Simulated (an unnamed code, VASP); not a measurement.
**BeS in two plane-wave programs**

Aim: how closely do two programs agree when they are given the same cell, functional and k mesh? The structure shown is the end of the unnamed-code relaxation below.

Main program and level: unnamed code; plane waves, with VASP 6.6.1 beside it; HSE06.

### 1. Starting point

Symmetry: F-43m, No. 216, cubic system. The conventional cell has a = 4.853 Å, b = 4.853 Å, c = 4.853 Å, α = 90.00°, β = 90.00°, γ = 90.00°. Be has 4 S at 2.10 Å nearest. Nearest to S lie 4 Be at 2.10 Å. Farther neighbours and most contacts between anions are not listed.

### 2. The unnamed code: relaxation, HSE06

The unnamed code runs on its default PAW (the set named soft_2) files.

This run makes the geometry at which the two programs are then compared.

input.yaml

```yaml
crystal:
  lattice:
    - [0.0, 2.425, 2.425]
    - [2.425, 0.0, 2.425]
    - [2.425, 2.425, 0.0]
  atoms:
    - { symbol: Be, position: [0.0, 0.0, 0.0] }
    - { symbol: S, position: [0.25, 0.25, 0.25] }
kpoints:
  mp_grid: { grid: [6, 6, 6] }
hamiltonian:
  xc: hse06
scf:
  occupations: { method: gaussian, width: 0.02 }
output:
  forces: true
  stress: true
  eigenvalues: true
relax:
  adjacent_minimum: "off"
  f_tol: 0.005
  max_steps: 15
  cell: { stress_tol: 0.03 }
```

On the command line:

```
> dft run input.yaml --threads 4 --pin off --max-ram 8192MiB --backend cpu --events-out ev --progress --plain --runs-dir out
```

Numbers of over 12 decimals in the logs are rounded to 6 here.

Output:

```text
Engine: dft, aarch64-unknown-linux-gnu
Pseudopotentials: kind: paw
Pseudopotential: Be, paw, valence charge 2, recommended cutoff 420 eV (normal), Be.paw
Pseudopotential: S, paw, valence charge 6, recommended cutoff 420 eV (normal), S.paw
Functional definition: HSE06
  parameter a = 0.25
  parameter omega = 0.11/bohr
  exchange = pbe_x - a*pbe_x_sr(omega) + a*exact_x_sr(omega)
  correlation = pbe_c
Crystal: 2 atoms, lattice volume = 28.521 Å³
Basis set: ecut = 420 eV, 537 PW (Γ), exchange–correlation on 48×48×48 points (8 copies of the dense FFT grid, shifted against one another)
Bands: 8, of which v1, the nominal top of the filled ones, is band 4 counted from 1 (3 counted from 0)
Symmetry: 24 space group operations
Space group: F-43m (ITA 216), of the structure as read, at distance tolerance 3.1e-5 Å
k-points: 16 of 216 (time reversal used)
Non-local potential: Be, projectors of the file, l = 0: 2, l = 1: 2, l = 2: 1
Non-local potential: S, projectors of the file, l = 0: 2, l = 1: 2, l = 2: 2
PAW form: soft (Blöchl's): semilocal exchange-correlation on the pseudo side does not see the compensation charge
PAW frozen core: Be, regenerated for the run's functional, and the local potential with it (the file was generated under x = pbe(κ = 0.804, μ = 0.219515), c = pbe(β = 0.066725))
PAW frozen core: S, regenerated for the run's functional, and the local potential with it (the file was generated under x = pbe(κ = 0.804, μ = 0.219515), c = pbe(β = 0.066725))
PAW one-centre angular grid: Be, 110 points (default); XC on 64 Gauss nodes
PAW one-centre angular grid: S, 110 points (default); XC on 64 Gauss nodes
Initial density: superposition of atomic densities (neutral atoms: chi_scale 0, normalization atom), corrected by the library's trained network
Initial wavefunctions: pseudopotential atomic-orbital guess
Functional: x = pbe(κ = 0.804, μ = 0.219515), c = pbe(β = 0.066725), warm-up for x = pbe(κ = 0.804, μ = 0.219515) + 0.25 (exact − pbe) at short range (hse, ω = 0.207870 Å⁻¹), c = pbe(β = 0.066725); HSE06 as pw.x's `hse` composes it (authors' and Libxc's form: `xc: wpbeh`)
SCF iter   1: F=—  HF=-996.956745 eV  |F-HF|=—  |Δ(HF+E_count)|=         —  Δρ=9.25e-4  dr2=2.41e-4  ethr=1.77e-3  ⟨swp⟩=2.0  Hψ=967  notcnv=0
preconditioner: auto → none  [insulator: Δε(μ)=3.098 eV  Ē_g=12.789 eV  σ=0.020 eV  W_gap=1.00  n_scr=0 (ndim 8)  ℏωp=19.7 eV  f_vac=0.000  D(μ)=0.00/eV (n_scr^D=0)]
iter 2 solved again at ethr=2.94e-7 eV; its pass at ethr=3.02e-6 eV (dr2=2.35e-5 eV) is discarded
SCF iter   2: F=-996.956329 eV  HF=-996.956273 eV  |F-HF|=5.64e-5  |Δ(HF+E_count)|=   4.72e-4  Δρ=3.36e-4  dr2=2.42e-5  ethr=2.94e-7  ⟨swp⟩=2.1  Hψ=485  notcnv=0  defer=1
SCF 1 stopped early in 2 iterations: F = -996.956329 eV  dr2 = 2.42e-5
  greatest PAW one-centre occupation: 0.849 electrons in one spin orbital (limit 2), on the S atom at site 1 (counted from 0), in its partial waves of l = 0
Initial density: handed on by an earlier stage of this run
Initial wavefunctions: those handed on with the density
Functional: x = pbe(κ = 0.804, μ = 0.219515) + 0.25 (exact − pbe) at short range (hse, ω = 0.207870 Å⁻¹), c = pbe(β = 0.066725); HSE06 as pw.x's `hse` composes it (authors' and Libxc's form: `xc: wpbeh`)
Exchange kernel: α = 0.2500, screened, ω = 0.2079 Å⁻¹, Wigner–Seitz truncation, v(0) = 1044.8041 eV·Å³, q-mesh 6×6×6, nearest image of the exchange supercell L = 20.58 Å, pair-density grid 15×15×15, without the augmentation charges, whose exchange is taken in its separable form by FFT convolution over the k-point mesh (sized by the pseudopotential files, 20×20×20 at the most), smooth part of the exact exchange by density-matrix convolution
Frozen-core exchange: fock
SCF iter   1: F=—  HF=-997.770951 eV  |F-HF|=—  |Δ(HF+E_count)|=         —  Δρ=3.45e-3  dr2=2.63e-3  ethr=3.02e-6  ⟨swp⟩=6.5  Hψ=630  notcnv=0
preconditioner: auto → none  [insulator: Δε(μ)=4.029 eV  Ē_g=14.580 eV  σ=0.020 eV  W_gap=1.00  n_scr=0 (ndim 8)  ℏωp=19.7 eV  f_vac=0.000  D(μ)=0.00/eV (n_scr^D=0)]
SCF iter   2: F=—  HF=-997.770047 eV  |F-HF|=—  |Δ(HF+E_count)|=   9.04e-4  Δρ=1.57e-3  dr2=5.16e-4  ethr=3.02e-6  ⟨swp⟩=3.0  Hψ=319  notcnv=0
SCF iter   3: F=—  HF=-997.771330 eV  |F-HF|=—  |Δ(HF+E_count)|=   1.28e-3  Δρ=4.66e-4  dr2=5.38e-5  ethr=3.02e-6  ⟨swp⟩=3.0  Hψ=266  notcnv=0
SCF iter   4: F=—  HF=-997.771314 eV  |F-HF|=—  |Δ(HF+E_count)|=   1.54e-5  Δρ=6.07e-5  dr2=2.25e-6  ethr=6.24e-7  ⟨swp⟩=2.1  Hψ=200  notcnv=0
SCF iter   5: F=-997.771328 eV  HF=-997.771328 eV  |F-HF|=3.71e-7  |Δ(HF+E_count)|=   1.32e-5  Δρ=5.42e-5  dr2=6.68e-7  ethr=8.97e-9  ⟨swp⟩=3.9  Hψ=285  notcnv=0
SCF 2 stopped early in 5 iterations: F = -997.771328 eV  dr2 = 6.68e-7
[...]
Crystal: 2 atoms, lattice volume = 28.580 Å³
Exchange kernel: α = 0.2500, screened, ω = 0.2079 Å⁻¹, Wigner–Seitz truncation, v(0) = 1044.8204 eV·Å³, q-mesh 6×6×6, nearest image of the exchange supercell L = 20.59 Å, pair-density grid 15×15×15, without the augmentation charges, whose exchange is taken in its separable form by FFT convolution over the k-point mesh (sized by the pseudopotential files, 20×20×20 at the most), smooth part of the exact exchange by density-matrix convolution
Frozen-core exchange: fock
[...]
Residual-converged pass: ⟨swp⟩=4.0  Hψ=312  notcnv=0  max |occ|·‖R‖ = 9.0e-9 eV (tolerance 1.0e-8 eV)  dr2=8.81e-13  dr2_onsite=2.66e-14  max |Δocc| = 0.0e0
hybrid outer 2: dexx = +6.179e-11 eV, tail = 3.15e-12 eV, Δε = 2.88e-5 eV (about 8.21e-7 eV left of the loop's levels)
relax step   3: F+E_penalty+E_count = -997.77135775 eV  Δ(F+E_penalty+E_count) = -4.063e-6 eV  max|allowed force component| = 5.493e-17 eV/Å  Δτ_max = 0.0000 Å  P = +0.000 GPa  Ω = 28.580 Å³  energy of the carried Pulay correction = -5.258e-6 eV  (9 SCF iters, accepted)
Exchange kernel: α = 0.2500, screened, ω = 0.2079 Å⁻¹, Wigner–Seitz truncation, v(0) = 1044.8204 eV·Å³, q-mesh 6×6×6, nearest image of the exchange supercell L = 20.59 Å, pair-density grid 15×15×15, without the augmentation charges, whose exchange is taken in its separable form by FFT convolution over the k-point mesh (sized by the pseudopotential files, 20×20×20 at the most), smooth part of the exact exchange by density-matrix convolution
Frozen-core exchange: fock
iter 1 solved again at ethr=1.00e-12 eV; its pass at ethr=1.00e-1 eV (dr2=9.60e-13 eV) is discarded
SCF iter   1: F=—  HF=-997.771358 eV  |F-HF|=—  |Δ(HF+E_count)|=         —  Δρ=6.38e-8  dr2=1.10e-12  ethr=1.00e-12  ⟨swp⟩=15.4  Hψ=1152  notcnv=2
preconditioner: auto → none  [insulator: Δε(μ)=4.309 eV  Ē_g=14.916 eV  σ=0.020 eV  W_gap=1.00  n_scr=0 (ndim 8)  ℏωp=19.6 eV  f_vac=0.000  D(μ)=0.00/eV (n_scr^D=0)]
SCF iter   2: F=-997.771358 eV  HF=-997.771358 eV  |F-HF|=1.14e-13  |Δ(HF+E_count)|=  2.27e-13  Δρ=2.94e-8  dr2=2.88e-13  ethr=1.00e-12  ⟨swp⟩=2.0  Hψ=192  notcnv=0
SCF 9 converged in 2 iterations: F = -997.771358 eV  dr2 = 2.88e-13
hybrid outer 1: dexx = +4.974e-14 eV, tail = 3.89e-13 eV
Exchange kernel: α = 0.2500, screened, ω = 0.2079 Å⁻¹, Wigner–Seitz truncation, v(0) = 1044.8204 eV·Å³, q-mesh 6×6×6, nearest image of the exchange supercell L = 20.59 Å, pair-density grid 15×15×15, without the augmentation charges, whose exchange is taken in its separable form by FFT convolution over the k-point mesh (sized by the pseudopotential files, 20×20×20 at the most), smooth part of the exact exchange by density-matrix convolution
Frozen-core exchange: fock
SCF iter   1: F=—  HF=-997.771358 eV  |F-HF|=—  |Δ(HF+E_count)|=         —  Δρ=2.95e-8  dr2=1.97e-13  ethr=1.00e-12  ⟨swp⟩=12.3  Hψ=684  notcnv=0
preconditioner: auto → none  [insulator: Δε(μ)=4.064 eV  Ē_g=14.572 eV  σ=0.020 eV  W_gap=1.00  n_scr=0 (ndim 8)  ℏωp=19.6 eV  f_vac=0.000  D(μ)=0.00/eV (n_scr^D=0)]
SCF iter   2: F=-997.771358 eV  HF=-997.771358 eV  |F-HF|=2.27e-13  |Δ(HF+E_count)|=  2.27e-13  Δρ=1.40e-8  dr2=4.06e-14  ethr=1.00e-12  ⟨swp⟩=2.0  Hψ=192  notcnv=0
SCF 10 converged in 2 iterations: F = -997.771358 eV  dr2 = 4.06e-14
  Residual-converged pass: ⟨swp⟩=2.3  Hψ=197  notcnv=0  max |occ|·‖R‖ = 9.6e-9 eV (tolerance 1.0e-8 eV)  dr2=4.03e-14  dr2_onsite=1.23e-15  max |Δocc| = 0.0e0
hybrid outer 2: dexx = -1.421e-14 eV, tail = 8.36e-14 eV, Δε = 1.82e-7 eV (about 2.18e-7 eV left of the loop's levels)
relax step   4: F+E_penalty+E_count = -997.77135775 eV  Δ(F+E_penalty+E_count) = -1.478e-12 eV  max|allowed force component| = 6.129e-17 eV/Å  Δτ_max = 0.0000 Å  P = +0.001 GPa  Ω = 28.580 Å³  stress off target by 5.11e-4 GPa  SCF on the basis re-selected at this cell (its energy is not comparable with the rows above)  (4 SCF iters)
basis re-selected at this cell: Δ(F+E_penalty+E_count) = -1.478e-12 eV, ΔP = +0.000 GPa vs the last step (what re-selecting the basis moved, of the pressure what is left beyond the Pulay correction that the steps carried, after the strain that the cell walked since its last selection, with what the two solves' SCF thresholds leave and, on support functions, any second-order correction that the steps lacked; it is no  [...]
hybrid SCF converged: 2 outer / 4 inner (+0 warm-up), last move |dexx| = 1.42e-14 eV, tail = 8.36e-14 eV
Stability not checked: this state was not tested for a lower state beside it, because the functional holds exact exchange (a hybrid, or Hartree-Fock), whose exchange loop this test does not read (fock_operator; see scf.lower_state_search)
Free energy (F): -997.771358 eV
Frozen-core exchange: fock
Harris-Foulkes:  -997.771358 eV  (|F-HF|=2.27e-13)
Internal energy: -997.771358 eV  (E = F + TS)
E sigma→0 (E₀):  -997.771358 eV
Fermi energy:    6.700689 eV
--- Per-component energies (eV) ---
  E_band       = -7.798762
  E_kinetic    = 128.044924
  E_local      = -115.449650  (includes V_loc(G=0)·N_el)
  E_nonlocal   = 32.519012
  E_hartree    = 35.752070
  E_xc         = -94.671824
  E_vxc        = -87.861758  (∫ρ·V_xc dr)
  E_exx        = -14.269748  (= α·E_x^exact, valence–valence)
  E_paw        = -668.981749  (= ΣΔE_a)
  E_vpaw       = -8.015935  (= ΣTr[D̂ρ^β])
  E_aug_tail   = 0.000001  (compensation charges beyond the density's cutoff)
  E_ewald      = -300.612479
  E_core_change = -0.101916  (= ΣΔE_core)
  E_smearing   = -0.000000  (= −TS)
  E_closure    = -0.000000  (closes the sum)
  Σ components = -997.771358   (vs F -997.771358, Δ=0.00e0)
--- Forces (eV/Å), atoms counted from 1 ---
  atom   1  Be    -0.00000000     0.00000000    -0.00000000
  atom   2  S     -0.00000000    -0.00000000    -0.00000000
  max |Σ_I F_I| component: 1.36e-16 eV/Å
--- Stress (GPa, compression-positive) ---
        0.000511      -0.000000      -0.000000
       -0.000000       0.000511       0.000000
       -0.000000       0.000000       0.000511
  P = ⅓ Tr σ = 0.0005 GPa (0.005 kbar)
--- Band table (eV; the first three rows and the last of 16) ---
  k-point 0: bands = ["-10.3977", "4.6687", "4.6687", "4.6687", "11.5397", "11.5397", "11.5397", "11.7181"]
  k-point 1: bands = ["-10.0564", "2.6401", "4.3227", "4.3227", "11.4148", "12.1383", "12.1383", "13.8259"]
  k-point 2: bands = ["-9.2035", "-0.3086", "3.7751", "3.7751", "11.3214", "12.5630", "12.5630", "16.4612"]
  k-point 15: bands = ["-7.9797", "-0.3923", "0.9530", "1.2386", "10.8655", "12.4972", "16.1307", "16.6116"]
--- Relaxed structure (3 steps of the walk, 3 accepted, 1 SCFs on fresh bases) ---
  F+E_penalty+E_count = -997.77135775 eV   max|allowed force component| = 6.129e-17 eV/Å   (the final SCF, on the basis selected at the relaxed cell)
  cell:  # Å, volume = 28.5802 Å³
    - [0, 2.426677, 2.426677]
    - [2.426677, 0, 2.426677]
    - [2.426677, 2.426677, 0]
  atoms:
    - { symbol: Be, position: [0, 0, 0] }
    - { symbol: S, position: [0.25, 0.25, 0.25] }
```

The job ended after 11 s (4 threads of Arm Neoverse V2, shared host; peak memory 0.69 GiB).

Reading the cycles: dr2 is the Hartree energy of the density residual (eV), the measure of convergence; HF is the Harris–Foulkes estimate of the energy, which meets the free energy F at convergence.

(Part 1 of 2 ends here.)

[Lines on the potential files, build, host, timing and source positions are cut from VASP's logs without a mark.]

[Logs are printed without paths, hosts, clocks, repeated set-up lines and the standing remarks that a program may print on its own settings, such as how far it seeks lower states.]

[Hosts, paths, dates, database ids (printed as entryN), source tags and the programs' standing remarks are cut or masked in the printed files.]

[VASP runs that did not converge can be left out without a line of their own.]
